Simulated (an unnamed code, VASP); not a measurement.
## Cross-check of Ir (fcc) between VASP and the unnamed code

Wanted: the spread between two codes on one cell, functional and k mesh. The cell is taken from a series of runs on this material, whose earlier steps may have relaxed, scaled, displaced or heated it; both programs get it as it stands.

Method: plane waves, with VASP 6.6.1 beside it; HSE06, in the unnamed code.

## (1) The structure

It takes space group Fm-3m (No. 225, cubic). The conventional cell has a = 3.830 Å, b = 3.830 Å, c = 3.830 Å, α = 90.00°, β = 90.00°, γ = 90.00°. Nearest to Ir lie 12 Ir at 2.71 Å.

## (2) the unnamed code: single point, HSE06

The unnamed code runs on its PAW soft_1 files.

With cell and atoms fixed, the geometry can't cause a difference; cores, projectors, grids and the points listed under the comparison can.

Input file input.yaml:

```yaml
crystal:
  lattice:
    - [0.0, 1.9149845018, 1.9149845018]
    - [1.9149845018, 0.0, 1.9149845018]
    - [1.9149845018, 1.9149845018, 0.0]
  atoms:
    - { symbol: Ir, position: [0.0, 0.0, 0.0] }
basis:
  ecutwfc: 420
  xc_grid: 2
hamiltonian:
  xc: hse06
  pseudopotentials: { kind: paw, paw: { folder: soft_1 } }
kpoints:
  mp_grid: { grid: [10, 10, 10] }
scf:
  occupations: { method: fermi_dirac, width: 0.05 }
  max_iter: 150
output:
  forces: true
  stress: true
checkpoint:
  write: "../Ir.hse06.run"
  compress: false
  write_wavefunctions: false
  write_every: 100000
```

Run with:

```bash
$ dft run input.yaml --threads 4 --pin off --max-ram 13189MiB --backend cpu --events-out ev --progress --plain --runs-dir out
```

Numbers of over 12 decimals in the logs are rounded to 6 here.

What it wrote:

```text
Warning: output.stress: scf.convergence.dr2_threshold = 1e-7 eV (the SCF's general default) is looser than the 1e-10 eV advised for a printed stress (1e-10 eV for each atom of the cell: 1). What an SCF threshold leaves in a stress goes as its square root, and in the free energy as the threshold itself, and one threshold admits the most on a small cell: [figures from the program's tests cut] Set scf.convergence.dr2_threshold to 1e-10 eV or tighter. The threshold is an SCF's pass mark: one that does not reach it within its budget of iterations ends unconverged, or closes short of it on a stop that the run arms, and scf.convergence.dr2_threshold's page says what that costs each kind of run
Warning: output.stress: scf.exx.energy_threshold = 1e-6 eV is looser than the 1e-8 eV advised for a stress under a hybrid functional (1e-8 eV for each atom of the cell: 1). Every SCF of the exchange loop can meet its threshold on dr2 while the loop round them stops early: no threshold on dr2 bounds what that leaves in the stress. Set scf.exx.energy_threshold to 1e-8 eV or tighter. The threshold is the loop's pass mark: a loop that does not reach it within its budget of cycles ends unconverged, and scf.exx.energy_threshold's page has the law
Engine: dft, aarch64-unknown-linux-gnu
Pseudopotentials: kind: paw
Pseudopotential: Ir, paw, valence charge 17, recommended cutoff 420 eV (normal), soft_1/Ir.paw
Functional definition: HSE06
  parameter a = 0.25
  parameter omega = 0.11/bohr
  exchange = pbe_x - a*pbe_x_sr(omega) + a*exact_x_sr(omega)
  correlation = pbe_c
Crystal: 1 atoms, lattice volume = 14.045 Å³
Basis set: ecut = 420 eV, 283 PW (Γ), exchange–correlation on 40×40×40 points (8 copies of the dense FFT grid, shifted against one another)
Bands: 13, of which v1, the nominal top of the filled ones, is band 9 counted from 1 (8 counted from 0)
Symmetry: 48 space group operations
Space group: Fm-3m (ITA 225), of the structure as read, at distance tolerance 2.4e-5 Å
k-points: 47 of 1000
Non-local potential: Ir, projectors of the file, l = 0: 3, l = 1: 2, l = 2: 2, l = 3: 1
PAW form: soft (Blöchl's): semilocal exchange-correlation on the pseudo side does not see the compensation charge
PAW frozen core: Ir, regenerated for the run's functional, and the local potential with it (the file was generated under x = pbe(κ = 0.804, μ = 0.219515), c = pbe(β = 0.066725))
PAW one-centre angular grid: Ir, 590 points (default); XC on 64 Gauss nodes
Initial density: superposition of atomic densities (chi_scale 0.1, normalization cell)
Initial wavefunctions: pseudopotential atomic-orbital guess
Functional: x = pbe(κ = 0.804, μ = 0.219515), c = pbe(β = 0.066725), warm-up for x = pbe(κ = 0.804, μ = 0.219515) + 0.25 (exact − pbe) at short range (hse, ω = 0.207870 Å⁻¹), c = pbe(β = 0.066725); HSE06 as pw.x's `hse` composes it (authors' and Libxc's form: `xc: wpbeh`)
SCF iter   1: F=—  HF=-11936.913964 eV  |F-HF|=—  |Δ(HF+E_count)|=         —  Δρ=5.45e-2  dr2=2.99e-1  ethr=1.00e-1  ⟨swp⟩=5.1  Hψ=1838  notcnv=0
preconditioner: auto → none  [metal: Δε(μ)=0.028 eV  Ē_g=14.297 eV  σ=0.050 eV  W_gap=0.13  n_scr=0 (ndim 8)  ℏωp=29.7 eV  f_vac=0.000  D(μ)=1.04/eV (n_scr^D=14)]
iter 2 solved again at ethr=4.66e-5 eV; its pass at ethr=1.76e-3 eV (dr2=7.92e-3 eV) is discarded
SCF iter   2: F=—  HF=-11936.825969 eV  |F-HF|=—  |Δ(HF+E_count)|=   8.80e-2  Δρ=1.70e-2  dr2=8.05e-3  ethr=4.66e-5  ⟨swp⟩=2.3  Hψ=2709  notcnv=0  defer=1
SCF iter   3: F=—  HF=-11936.824617 eV  |F-HF|=—  |Δ(HF+E_count)|=   1.35e-3  Δρ=7.97e-3  dr2=1.84e-3  ethr=4.66e-5  ⟨swp⟩=2.0  Hψ=1038  notcnv=0
SCF iter   4: F=—  HF=-11936.824362 eV  |F-HF|=—  |Δ(HF+E_count)|=   2.56e-4  Δρ=2.28e-4  dr2=1.71e-6  ethr=1.08e-5  ⟨swp⟩=2.0  Hψ=1095  notcnv=0
SCF iter   5: F=—  HF=-11936.824365 eV  |F-HF|=—  |Δ(HF+E_count)|=   3.01e-6  Δρ=7.29e-5  dr2=4.14e-7  ethr=1.01e-8  ⟨swp⟩=4.0  Hψ=1555  notcnv=0
SCF iter   6: F=—  HF=-11936.824365 eV  |F-HF|=—  |Δ(HF+E_count)|=   1.18e-7  Δρ=5.77e-6  dr2=2.31e-9  ethr=2.43e-9  ⟨swp⟩=3.0  Hψ=1220  notcnv=0
SCF iter   7: F=-11936.824365 eV  HF=-11936.824365 eV  |F-HF|=9.46e-11  |Δ(HF+E_count)|=  1.13e-10  Δρ=1.93e-6  dr2=1.71e-10  ethr=1.36e-11  ⟨swp⟩=3.0  Hψ=1412  notcnv=0
SCF 1 converged in 7 iterations: F = -11936.824365 eV  dr2 = 1.71e-10
  greatest PAW one-centre occupation: 1.000 electrons in one spin orbital (limit 2), on the Ir atom at site 0 (counted from 0), in its partial waves of l = 0
Initial density: handed on by an earlier stage of this run
Initial wavefunctions: those handed on with the density
Functional: x = pbe(κ = 0.804, μ = 0.219515) + 0.25 (exact − pbe) at short range (hse, ω = 0.207870 Å⁻¹), c = pbe(β = 0.066725); HSE06 as pw.x's `hse` composes it (authors' and Libxc's form: `xc: wpbeh`)
Exchange kernel: α = 0.2500, screened, ω = 0.2079 Å⁻¹, Wigner–Seitz truncation, v(0) = 1046.8908 eV·Å³, q-mesh 10×10×10, nearest image of the exchange supercell L = 27.08 Å, pair-density grid 12×12×12, without the augmentation charges, whose exchange is taken in its separable form by FFT convolution over the k-point mesh (sized by the pseudopotential files, 15×15×15 at the most), smooth part of the exact exchange by density-matrix convolution
Frozen-core exchange: fock
iter 1 solved again at ethr=2.46e-5 eV; its pass at ethr=1.00e-1 eV (dr2=4.18e-3 eV) is discarded
SCF iter   1: F=—  HF=-11938.399562 eV  |F-HF|=—  |Δ(HF+E_count)|=         —  Δρ=1.12e-2  dr2=4.55e-3  ethr=2.46e-5  ⟨swp⟩=3.8  Hψ=2664  notcnv=0
preconditioner: auto → none  [insulator: Δε(μ)=0.274 eV  Ē_g=15.849 eV  σ=0.050 eV  W_gap=0.69  n_scr=0 (ndim 8)  ℏωp=29.7 eV  f_vac=0.000  D(μ)=0.58/eV (n_scr^D=0)]
SCF iter   2: F=—  HF=-11938.398001 eV  |F-HF|=—  |Δ(HF+E_count)|=   1.56e-3  Δρ=4.78e-3  dr2=3.55e-3  ethr=2.43e-5  ⟨swp⟩=2.0  Hψ=1043  notcnv=0
SCF iter   3: F=—  HF=-11938.397769 eV  |F-HF|=—  |Δ(HF+E_count)|=   2.32e-4  Δρ=8.40e-4  dr2=2.83e-3  ethr=3.38e-6  ⟨swp⟩=2.0  Hψ=1026  notcnv=0
SCF iter   4: F=—  HF=-11938.405574 eV  |F-HF|=—  |Δ(HF+E_count)|=   7.80e-3  Δρ=2.59e-3  dr2=1.35e-3  ethr=1.76e-7  ⟨swp⟩=3.5  Hψ=1481  notcnv=0
SCF iter   5: F=—  HF=-11938.407852 eV  |F-HF|=—  |Δ(HF+E_count)|=   2.28e-3  Δρ=1.10e-3  dr2=1.37e-4  ethr=1.76e-7  ⟨swp⟩=4.0  Hψ=1529  notcnv=0
SCF iter   6: F=-11938.407978 eV  HF=-11938.407979 eV  |F-HF|=3.61e-7  |Δ(HF+E_count)|=   1.27e-4  Δρ=1.34e-4  dr2=1.09e-6  ethr=1.76e-7  ⟨swp⟩=3.0  Hψ=1360  notcnv=0
SCF 2 stopped early in 6 iterations: F = -11938.407978 eV  dr2 = 1.09e-6
hybrid outer 1: dexx = +1.556e-2 eV, tail = 3.94e-5 eV
Exchange kernel: α = 0.2500, screened, ω = 0.2079 Å⁻¹, Wigner–Seitz truncation, v(0) = 1046.8908 eV·Å³, q-mesh 10×10×10, nearest image of the exchange supercell L = 27.08 Å, pair-density grid 12×12×12, without the augmentation charges, whose exchange is taken in its separable form by FFT convolution over the k-point mesh (sized by the pseudopotential files, 15×15×15 at the most), smooth part of the exact exchange by density-matrix convolution
Frozen-core exchange: fock
SCF iter   1: F=—  HF=-11938.407920 eV  |F-HF|=—  |Δ(HF+E_count)|=         —  Δρ=1.13e-4  dr2=6.12e-7  ethr=1.16e-6  ⟨swp⟩=3.4  Hψ=1680  notcnv=0
preconditioner: auto → none  [insulator: Δε(μ)=0.237 eV  Ē_g=15.901 eV  σ=0.050 eV  W_gap=0.67  n_scr=0 (ndim 8)  ℏωp=29.7 eV  f_vac=0.000  D(μ)=0.27/eV (n_scr^D=0)]
SCF iter   2: F=—  HF=-11938.407921 eV  |F-HF|=—  |Δ(HF+E_count)|=   1.76e-7  Δρ=4.78e-5  dr2=6.06e-8  ethr=3.49e-9  ⟨swp⟩=3.1  Hψ=1267  notcnv=0
SCF iter   3: F=-11938.407921 eV  HF=-11938.407921 eV  |F-HF|=5.24e-10  |Δ(HF+E_count)|=   1.92e-8  Δρ=1.61e-5  dr2=8.45e-9  ethr=3.40e-10  ⟨swp⟩=2.7  Hψ=1120  notcnv=0  defer=4
SCF 3 converged in 3 iterations: F = -11938.407921 eV  dr2 = 8.45e-9
  Residual-converged pass: ⟨swp⟩=3.0  Hψ=1345  notcnv=0  max |occ|·‖R‖ = 2.2e-6 eV (tolerance 2.4e-6 eV)  dr2=8.50e-9  dr2_onsite=2.08e-10  max |Δocc| = 1.4e-11
hybrid outer 2: dexx = +4.386e-7 eV, tail = 5.40e-8 eV, Δε = 1.78e-3 eV (about 7.27e-5 eV left of the loop's levels)
hybrid SCF converged: 2 outer / 9 inner (+7 warm-up), last move |dexx| = 4.39e-7 eV, tail = 5.40e-8 eV
Stability not checked: this state was not tested for a lower state beside it, because the functional holds exact exchange (a hybrid, or Hartree-Fock), whose exchange loop this test does not read (fock_operator; see scf.lower_state_search)
Free energy (F): -11938.407921 eV
Frozen-core exchange: fock
Harris-Foulkes:  -11938.407921 eV  (|F-HF|=5.24e-10)
Internal energy: -11938.405613 eV  (E = F + TS)
E sigma→0 (E₀):  -11938.406767 eV
Entropy (-TS):   -0.002308 eV (-2.308 meV/atom)
Fermi energy:    25.711623 eV
--- Per-component energies (eV) ---
  E_band       = -118.235178
  E_kinetic    = 540.433331
  E_local      = -1086.039128  (includes V_loc(G=0)·N_el)
  E_nonlocal   = 190.283906
  E_hartree    = 406.604402
  E_xc         = -184.182018
  E_vxc        = -204.039497  (∫ρ·V_xc dr)
  E_exx        = -57.050212  (= α·E_x^exact, valence–valence)
  E_paw        = -9255.387514  (= ΣΔE_a)
  E_vpaw       = -257.984363  (= ΣTr[D̂ρ^β])
  E_aug_tail   = 0.000359  (compensation charges beyond the density's cutoff)
  E_ewald      = -2490.867712
  E_core_change = -2.201028  (= ΣΔE_core)
  E_smearing   = -0.002308  (= −TS)
  E_closure    = -0.000000  (closes the sum)
  Σ components = -11938.407921   (vs F -11938.407921, Δ=0.00e0)
--- Forces (eV/Å), atoms counted from 1 ---
  atom   1  Ir    -0.00000000    -0.00000000     0.00000000
  max |Σ_I F_I| component: 1.19e-31 eV/Å
--- Stress (GPa, compression-positive) ---
       -1.712893      -0.000000      -0.000000
       -0.000000      -1.712893       0.000000
        0.000000      -0.000000      -1.712893
  P = ⅓ Tr σ = -1.7129 GPa (-17.129 kbar)
--- Band table (eV; the first three rows and the last of 47) ---
  k-point 0: bands = [... 5 lower, 21.1064, 21.1064, 21.1064, 23.7822, 23.7822, 40.2092]
  k-point 1: bands = [... 5 lower, 20.8698, 21.3206, 21.3206, 23.6835, 23.6835, 41.0047]
  k-point 2: bands = [... 5 lower, 20.5353, 21.5925, 21.5925, 23.8419, 23.8419, 41.4859]
  k-point 46: bands = [... 5 lower, 19.0981, 21.2886, 23.6725, 27.6644, 34.3770, 35.0797]
  guard bands above this table: 2 of the run's 13 bands. The solve was not asked for them (output.publish_guard_bands: true or output.eigenvalues: true publishes all)
```

It took 9.9 s on 4 threads of Arm Neoverse V2, shared host; peak memory 1.3 GiB.

Reading the cycles: dr2 is the Hartree energy of the density residual (eV), the measure of convergence; HF is the Harris–Foulkes estimate of the energy, which meets the free energy F at convergence.

The run ends at a pressure of -1.71 GPa.

## (3) VASP: single point, HSE06

The same cell, functional, mesh and smearing now go to VASP, with its own data sets.

Lines of VASP's logs that name or quote its potential files are left out.

The run reads the wave functions of an earlier VASP run, which isn't shown here.

Input file INCAR:

```
SYSTEM = Ir
PREC = Accurate
ENCUT = 400
EDIFF = 1E-06
NELM = 100
ISMEAR = -1
SIGMA = 0.05
LREAL = .FALSE.
ALGO = Normal
LHFCALC = .TRUE.
AEXX = 0.25
GGA = PE
HFSCREEN = 0.208
LASPH = .TRUE.
NBANDS = 10
PRECFOCK = Fast
LORBIT = 11
LWAVE = .FALSE.
LCHARG = .FALSE.
KPAR = 8
ISIF = 2
```

Input file POSCAR:

```
Ir
1.0
    0.0000000000      1.9149845018      1.9149845018
    1.9149845018      0.0000000000      1.9149845018
    1.9149845018      1.9149845018      0.0000000000
Ir
1
Direct
    0.0000000000      0.0000000000      0.0000000000
```

Input file KPOINTS:

```
Automatic mesh
0
Gamma
10 10 10
0 0 0
```

Potentials, in the order of the species: Ir (PBE family, release 64).

Run with:

```bash
$ mpirun -np 8 vasp_std
```

What it wrote:

```text
[banner, memory and clock lines left out]
running    8 mpi-ranks, on    1 nodes
 distrk:  each k-point on    1 cores,    8 groups
 distr:  one band on    1 cores,    1 groups

 POSCAR found type information on POSCAR Ir
 POSCAR found :  1 types and       1 ions
|                                                                             |
|           W    W    AA    RRRRR   N    N  II  N    N   GGGG   !!!           |
|           W    W   A  A   R    R  NN   N  II  NN   N  G    G  !!!           |
|           W    W  A    A  R    R  N N  N  II  N N  N  G       !!!           |
|           W WW W  AAAAAA  RRRRR   N  N N  II  N  N N  G  GGG   !            |
|           WW  WW  A    A  R   R   N   NN  II  N   NN  G    G                |
|           W    W  A    A  R    R  N    N  II  N    N   GGGG   !!!           |
|                                                                             |
|     For optimal performance we recommend to set                             |
|       NCORE = 2 up to number-of-cores-per-socket                            |
|     NCORE specifies how many cores store one orbital (NPAR=cpu/NCORE).      |
|     This setting can greatly improve the performance of VASP for DFT.       |
|     The default, NCORE=1 might be grossly inefficient on modern             |
|     multi-core architectures or massively parallel machines. Do your        |
|     Unfortunately you need to use the default for GW and RPA                |
|     calculations (for HF NCORE is supported but not extensively tested      |
|     yet).                                                                   |
|                                                                             |

 LDA part: xc-table for (Slater+PW92), standard interpolation
 found WAVECAR, reading the header
 POSCAR, INCAR and KPOINTS ok, starting setup
 FFT: planning ... GRIDC
 FFT: planning ... GRID_SOFT
 FFT: planning ... GRID
 reading WAVECAR
 the WAVECAR file was read successfully
 initial charge from wavefunction
 entering main loop
       N       E                     dE             d eps       ncg     rms          rms(c)
DAV:   1    -0.102087852484E+02   -0.10209E+02   -0.17077E-01   982   0.286E+00    0.494E-01
DAV:   2    -0.102177441470E+02   -0.89589E-02   -0.13463E-02  1292   0.760E-01    0.346E-01
DAV:   3    -0.102185266626E+02   -0.78252E-03   -0.14519E-03  1334   0.252E-01    0.227E-01
DAV:   4    -0.102184756499E+02    0.51013E-04   -0.11565E-04  1150   0.801E-02    0.142E-01
DAV:   5    -0.102184333308E+02    0.42319E-04   -0.10888E-05  1010   0.265E-02    0.863E-02
DAV:   6    -0.102184194298E+02    0.13901E-04   -0.33521E-06  1018   0.141E-02    0.520E-02
DAV:   7    -0.102184155080E+02    0.39218E-05   -0.13738E-06   628   0.871E-03    0.312E-02
DAV:   8    -0.102184137670E+02    0.17410E-05   -0.57480E-07   490   0.551E-03    0.186E-02
DAV:   9    -0.102184126023E+02    0.11647E-05   -0.18727E-07   484   0.312E-03    0.111E-02
DAV:  10    -0.102184121924E+02    0.40988E-06   -0.64495E-08   482   0.186E-03
   1 F= -.10218412E+02 E0= -.10217346E+02  d E =-.213286E-02
```

OUTCAR, selected parts (step 3):

```text
ion  position               nearest neighbor table
   1  0.000  0.000  0.000-

  LATTYP: Found a face centered cubic cell.
 ALAT       =     3.8299690036

 Subroutine GETGRP returns: Found 48 space group operations
 (whereof 48 operations were pure point group operations)

The static configuration has the point symmetry O_h .

 Found     47 irreducible k-points:

   k-points           NKPTS =     47   k-points in BZ     NKDIM =   1000   number of bands    NBANDS=     10

   dimension x,y,z NGX =    18 NGY =   18 NGZ =   18
   dimension x,y,z NGXF=    36 NGYF=   36 NGZF=   36

   ENCUT  =  400.0 eV  29.40 Ry    5.42 a.u.   4.42  4.42  4.42*2*pi/ulx,y,z

   NELECT =       9.0000    total number of electrons

 k-points in reciprocal lattice and weights: Automatic mesh
   0.00000000  0.00000000  0.00000000       0.001
   0.10000000  0.00000000  0.00000000       0.008
   0.20000000  0.00000000  0.00000000       0.008
   0.30000000  0.00000000  0.00000000       0.008
   0.40000000  0.00000000  0.00000000       0.008
   0.50000000  0.00000000  0.00000000       0.004
   0.10000000  0.10000000  0.00000000       0.006
   0.20000000  0.10000000  0.00000000       0.024
   0.30000000  0.10000000  0.00000000       0.024
[...]
-0.30000000  0.40000000  0.20000000       0.024
  -0.30000000  0.50000000  0.20000000       0.012

  exchange ACFDT corr.  =         0.00000000  see jH, gK, PRB 81, 115126

 average (electrostatic) potential at core
       1 -43.9305

 E-fermi :  10.1611

 k-point     1 :       0.0000    0.0000    0.0000
  band No.  band energies     occupation
    ...
      2       5.6082      2.00000
      3       5.6082      2.00000
      4       5.6082      2.00000
      5       8.2474      2.00000
      6       8.2475      2.00000
      7      25.6018      0.00000
      8      31.5136      0.00000
      9      31.5136      0.00000
     10      31.5136      0.00000

 k-point     2 :       0.1000    0.0000    0.0000
  band No.  band energies     occupation
    ...
      2       5.3764      2.00000
      3       5.8220      2.00000
      4       5.8220      2.00000
      5       8.1527      2.00000
      6       8.1527      2.00000
      7      26.3844      0.00000
      8      29.5382      0.00000
      9      32.2691      0.00000
     10      32.2691      0.00000

 k-point     3 :       0.2000    0.0000    0.0000
  band No.  band energies     occupation
    ...
      2       5.0447      2.00000
      3       6.0917      2.00000
      4       6.0917      2.00000
      5       8.3178      2.00000
      6       8.3178      2.00000
      7      26.5871      0.00000
      8      28.0751      0.00000
      9      34.3075      0.00000
     10      34.3075      0.00000

  Total        0.0850992      0.0850992      0.0850992      0.0000000      0.0000000      0.0000000
  in kB        9.7075632      9.7075632      9.7075632      0.0000000      0.0000000      0.0000000
  external PRESSURE =       9.7075632 kB  Pullay stress =       0.0000000 kB

  energy-cutoff  :      400.00
  volume of cell :       14.05
      direct lattice vectors                 reciprocal lattice vectors
     0.000000000  1.914984502  1.914984502    -0.261098719  0.261098719  0.261098719
     1.914984502  0.000000000  1.914984502     0.261098719 -0.261098719  0.261098719
     1.914984502  1.914984502  0.000000000     0.261098719  0.261098719 -0.261098719

 POSITION                                       TOTAL-FORCE (eV/Angst)
 -----------------------------------------------------------------------------------
      0.00000      0.00000      0.00000        -0.000000      0.000000     -0.000000
 -----------------------------------------------------------------------------------
    total drift:                                0.000020      0.000035      0.000035

  FREE ENERGIE OF THE ION-ELECTRON SYSTEM (eV)
  ---------------------------------------------------
  free  energy   TOTEN  =       -10.2184121924 eV

  energy  without entropy=      -10.2162793308  energy(sigma->0) =      -10.21734576

 total charge
# of ion       s       p       d       tot
------------------------------------------
    1        0.685   0.751   6.999   8.435

[... 3 further parts left out ...]
```

The run ends at a pressure of 0.97 GPa.

## (4) Differences

Known differences besides the potentials themselves: exact exchange at q = 0 is treated differently, which shows on coarse meshes; VASP keeps PBE cores, the unnamed code makes them for the functional; the data sets hold 17 valence electrons in the unnamed code (on its PAW soft_1 files) and 9 in VASP; the cutoff is 420 eV in the unnamed code and 400 eV in VASP; VASP takes a coarser grid for exact exchange (PRECFOCK = Fast). Total energies have different zeros and are not compared.

Both answers:

```
      quantity  unnamed  VASP  difference
pressure (GPa)   -1.71  0.97       -2.68
```

## (5) Results

```yaml
difference_in_pressure_single_point_hse06: -2.7 GPa
```

In words: The difference in pressure is -2.7 GPa (single point, HSE06), beyond the 1 GPa picked in this series as the mark of a large difference. The data sets hold unlike numbers of valence electrons (17 in the unnamed code and 9 in VASP), so part of the differences may come from the potentials. What causes the difference of the single point, HSE06 pair stays open here. Such differences can come from data sets, numerical settings and the points named under the comparisons, not from the functional's error against experiment.

[Lines on the potential files, build, host, timing and source positions are cut from VASP's logs without a mark.]

[Logs are printed without paths, hosts, clocks, repeated set-up lines and the standing remarks that a program may print on its own settings, such as how far it seeks lower states.]

[Hosts, paths, dates, database ids (printed as entryN), source tags and the programs' standing remarks are cut or masked in the printed files.]

[VASP runs that did not converge can be left out without a line of their own.]
